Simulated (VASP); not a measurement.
# Hf3Ge in VASP: notebook, part 2 of 2

VASP 6.6.1.

**3. Single point, PBE**

INCAR reads:

```
SYSTEM = Hf3Ge
PREC = Accurate
ENCUT = 500
EDIFF = 1E-6
ISMEAR = 0
SIGMA = 0.2
LREAL = .FALSE.
LASPH = .TRUE.
NELM = 120
ALGO = Normal
ISIF = 2
LWAVE = .FALSE.
LCHARG = .FALSE.
GGA = PE
NBANDS = 30
GGA_COMPAT = .FALSE.
```

KPOINTS reads:

```
regular mesh
0
G
  4 4 4
  0 0 0
```

POSCAR reads:

```
Hf3Ge
1.0
    4.3073883242      0.0000000000      0.0000000000
    0.0000000000      4.3073883242      0.0000000000
    0.0000000000      0.0000000000      4.3073883242
Hf Ge
3 1
Direct
    0.0000000000      0.5000000000      0.5000000000
    0.5000000000      0.0000000000      0.5000000000
    0.5000000000      0.5000000000      0.0000000000
    0.0000000000      0.0000000000      0.0000000000
```

Potentials or basis: VASP PAW PBE potentials, release 64 (Hf_pv, Ge_d).

The run is started by

```bash
> cat potpaw_PBE.64/Hf_pv/POTCAR potpaw_PBE.64/Ge_d/POTCAR > POTCAR
> mpirun -np 1 vasp_std > vasp.out
```

OUTCAR:

```text
SYSTEM = Hf3Ge
   PREC = Accurate
   ENCUT = 500
   EDIFF = 1E-6
   ISMEAR = 0
   LREAL = .FALSE.
   LASPH = .TRUE.
   NELM = 120
   ISIF = 2
   GGA = PE

 ion  position               nearest neighbor table
   1  0.000  0.500  0.500-   2 3.05   3 3.05   4 3.05   3 3.05   4 3.05   2 3.05   4 3.05   4 3.05
                             2 3.05   3 3.05   3 3.05   2 3.05
   2  0.500  0.000  0.500-   1 3.05   3 3.05   4 3.05   3 3.05   4 3.05   1 3.05   3 3.05   3 3.05
                             1 3.05   4 3.05   4 3.05   1 3.05
   3  0.500  0.500  0.000-   1 3.05   2 3.05   4 3.05   1 3.05   2 3.05   2 3.05   4 3.05   2 3.05
                             1 3.05   4 3.05   1 3.05   4 3.05
   4  0.000  0.000  0.000-   1 3.05   2 3.05   3 3.05   1 3.05   2 3.05   1 3.05   3 3.05   1 3.05
                             2 3.05   3 3.05   2 3.05   3 3.05

  LATTYP: Found a simple cubic cell.
 ALAT       =     4.3073883242

  Lattice vectors:

 A1 = (   4.3073883242,   0.0000000000,   0.0000000000)
 A2 = (   0.0000000000,   4.3073883242,   0.0000000000)
 A3 = (   0.0000000000,   0.0000000000,   4.3073883242)

Analysis of symmetry for initial positions (statically):
=====================================================================
 Subroutine PRICEL returns:
 Original cell was already a primitive cell.

 Routine SETGRP: Setting up the symmetry group for a
 simple cubic supercell.

 Subroutine GETGRP returns: Found 48 space group operations
 (whereof 48 operations were pure point group operations)
 out of a pool of 48 trial point group operations.

The static configuration has the point symmetry O_h .

Analysis of symmetry for dynamics (positions and initial velocities):
=====================================================================
 Subroutine PRICEL returns:
 Original cell was already a primitive cell.

 Routine SETGRP: Setting up the symmetry group for a
 simple cubic supercell.

 Subroutine GETGRP returns: Found 48 space group operations
 (whereof 48 operations were pure point group operations)
 out of a pool of 48 trial point group operations.

The dynamic configuration has the point symmetry O_h .

 Subroutine INISYM returns: Found 48 space group operations
 (whereof 48 operations are pure point group operations),
 and found     1 'primitive' translations

----------------------------------------------------------------------------------------

                                     Primitive cell

  volume of cell :      79.9175

  direct lattice vectors                    reciprocal lattice vectors
     4.307388324  0.000000000  0.000000000     0.232159240  0.000000000  0.000000000
     0.000000000  4.307388324  0.000000000     0.000000000  0.232159240  0.000000000
     0.000000000  0.000000000  4.307388324     0.000000000  0.000000000  0.232159240

  length of vectors
     4.307388324  4.307388324  4.307388324     0.232159240  0.232159240  0.232159240

  position of ions in fractional coordinates (direct lattice)
     0.000000000  0.500000000  0.500000000
     0.500000000  0.000000000  0.500000000
     0.500000000  0.500000000  0.000000000
     0.000000000  0.000000000  0.000000000

  ion indices of the primitive-cell ions
   primitive index   ion index
                 1           1
                 2           2
                 3           3
                 4           4

[... 32 lines left out ...]
  0.500000  0.250000  0.000000     12.000000
  0.500000  0.500000  0.000000      3.000000
  0.250000  0.250000  0.250000      8.000000
  0.500000  0.250000  0.250000     12.000000
  0.500000  0.500000  0.250000      6.000000
  0.500000  0.500000  0.500000      1.000000
   k-points           NKPTS =     10   k-points in BZ     NKDIM =     10   number of bands    NBANDS=     30
   number of dos      NEDOS =    301   number of ions     NIONS =      4
   total plane-waves  NPLWV =  32768
   dimension x,y,z NGX =    32 NGY =   32 NGZ =   32
   dimension x,y,z NGXF=    64 NGYF=   64 NGZF=   64
   ions per type =               3   1
   NGX,Y,Z   is equivalent  to a cutoff of  12.35, 12.35, 12.35 a.u.
   NGXF,Y,Z  is equivalent  to a cutoff of  24.70, 24.70, 24.70 a.u.
 SYSTEM =  Hf3Ge
   PREC   = accura    normal or accurate (medium, high low for compatibility)
   ISTART =      0    job   : 0-new  1-cont  2-samecut
   ICHARG =      2    charge: 1-file 2-atom 10-const
   ISPIN  =      1    spin polarized calculation?
   LNONCOLLINEAR =      F non collinear calculations
   LSORBIT =      F    spin-orbit coupling
   LASPH  =      T    aspherical Exc in radial PAW
   ENCUT  =  500.0 eV  36.75 Ry    6.06 a.u.   7.85  7.85  7.85*2*pi/ulx,y,z
   NELM   =    120;   NELMIN=  2; NELMDL= -5     # of ELM steps
   EDIFF  = 0.1E-05   stopping-criterion for ELM
   LREAL  =      F    real-space projection
   EDIFFG = 0.1E-04   stopping-criterion for IOM
   NSW    =      0    number of steps for IOM
   IBRION =     -1    ionic relax: 0-MD 1-quasi-New 2-CG
   NFREE  =      0    steps in history (QN), initial steepest desc. (CG)
   ISIF   =      2    stress and relaxation
   ISYM   =      2    0-nonsym 1-usesym 2-fastsym
   POTIM  = 0.5000    time-step for ionic-motion
   TEBEG  =    0.0;   TEEND  =   0.0 temperature during run
   PSTRESS=    0.0 pullay stress
   NELECT =      44.0000    total number of electrons
   NUPDOWN=      -1.0000    fix difference up-down
   EMIN   =  10.00;   EMAX   =-10.00  energy-range for DOS
   EFERMI =   0.00;   METHOD = LEGACY
   ISMEAR =     0;   SIGMA  =   0.20  broadening in eV -4-tet -1-fermi 0-gaus
   EFERMI_NEDOS =   21; number of points for ismear=-14 and -15
   IALGO  =     38    algorithm
   IMIX   =      4    mixing-type and parameters
     AMIX     =   0.40;   BMIX     =  1.00
     AMIX_MAG =   1.60;   BMIX_MAG =  1.00
  volume/ion in A,a.u.               =      19.98       134.83
  Fermi-wavevector in a.u.,A,eV,Ry     =   1.341771  2.535579 24.495237  1.800349
  Thomas-Fermi vector in A             =   2.469978
   LORBIT       =      0    0 simple, 1 ext, 2 COOP (PROOUT), +10 PAW based schemes
   GGA     = PE    functional components
   LHFCALC =     F    Hartree Fock is set to
   AEXX    =    0.0000 exact exchange contribution
   IVDW    =     0    specifies the selected vdW correction
   LEPSILON=     F    determine dielectric tensor
   LRPA    =     F    only Hartree local field effects (RPA)
 non-spin polarized calculation
 Gauss-broadening in eV      SIGMA  =   0.20
  energy-cutoff  :      500.00
  volume of cell :       79.92
 maximum number of plane-waves:      2048
 NGX is ok and might be reduce to    32
   NGX = 15   NGY = 15   NGZ = 15

 number of electron      43.9999967 magnetization

 Free energy of the ion-electron system (eV)
  ---------------------------------------------------
  ext. energy  EPLUGINS =         0.00000000
  ---------------------------------------------------
  free energy    TOTEN  =       -35.43472323 eV

  energy without entropy =      -35.40226181  energy(sigma->0) =      -35.41849252

 E-fermi :   5.7829     XC(G=0): -11.6237

 val. band max:        5.6838989439   @ k =   0.2500   0.0000   0.0000
 cond. band min:       6.0947017605   @ k =   0.5000   0.5000   0.2500
 fundamental gap:      0.4108028165
 Fermi energy:         5.7829089785

 k-point     1 :       0.0000    0.0000    0.0000
  band No.  band energies     occupation
      1     -24.9780      2.00000
      2     -24.9780      2.00000
      3     -24.9780      2.00000
      4     -24.5784      2.00000
      5     -24.5784      2.00000
      6     -24.5784      2.00000
[... 319 lines left out ...]
     29       8.9118      0.00000
     30       9.5568      0.00000

------------------------ aborting loop because EDIFF is reached ----------------------------------------

  FORCE on cell =-STRESS in cart. coord.  units (eV):
  Direction    XX          YY          ZZ          XY          YZ          ZX
  --------------------------------------------------------------------------------------
  -------------------------------------------------------------------------------------
  Total       -0.2308791     -0.2308791     -0.2308791     -0.0000000      0.0000000     -0.0000000
  in kB       -4.6286367     -4.6286367     -4.6286367     -0.0000000      0.0000000     -0.0000000
  external PRESSURE =      -4.6286367 kB  Pullay stress =       0.0000000 kB

 VOLUME and BASIS-vectors are now :
 -----------------------------------------------------------------------------
  energy-cutoff  :      500.00
  volume of cell :       79.92
      direct lattice vectors                 reciprocal lattice vectors
     4.307388324  0.000000000  0.000000000     0.232159240  0.000000000  0.000000000
     0.000000000  4.307388324  0.000000000     0.000000000  0.232159240  0.000000000
     0.000000000  0.000000000  4.307388324     0.000000000  0.000000000  0.232159240

 POSITION                                       TOTAL-FORCE (eV/Angst)
 -----------------------------------------------------------------------------------
      0.00000      2.15369      2.15369         0.000000      0.000000      0.000000
      2.15369      0.00000      2.15369         0.000000      0.000000      0.000000
      2.15369      2.15369      0.00000         0.000000      0.000000      0.000000
      0.00000      0.00000      0.00000         0.000000      0.000000      0.000000
 -----------------------------------------------------------------------------------
    total drift:                                0.000000     -0.000000     -0.000000

  FREE ENERGIE OF THE ION-ELECTRON SYSTEM (eV)
  ---------------------------------------------------
  free  energy   TOTEN  =       -35.4347232261 eV

  energy  without entropy=      -35.4022618093  energy(sigma->0) =      -35.41849252
```

It took 21 s on 1 thread of Intel Xeon 8481C, shared host; peak memory 0.18 GiB.

Results:

```
Free energy            : -35.4347 eV
Pressure               : -0.5 GPa
Band gap on the k mesh : zero (bands 22 and 23 overlap by 1.76 eV)
```

Caveat: the k points lie up to 0.36 Å⁻¹ apart, too coarse for converged energies and pressures of a metal; spin-orbit coupling is left out, which moves the levels of the heavy elements.

The gap in the log of VASP goes by the Fermi energy; the results here count the filled bands.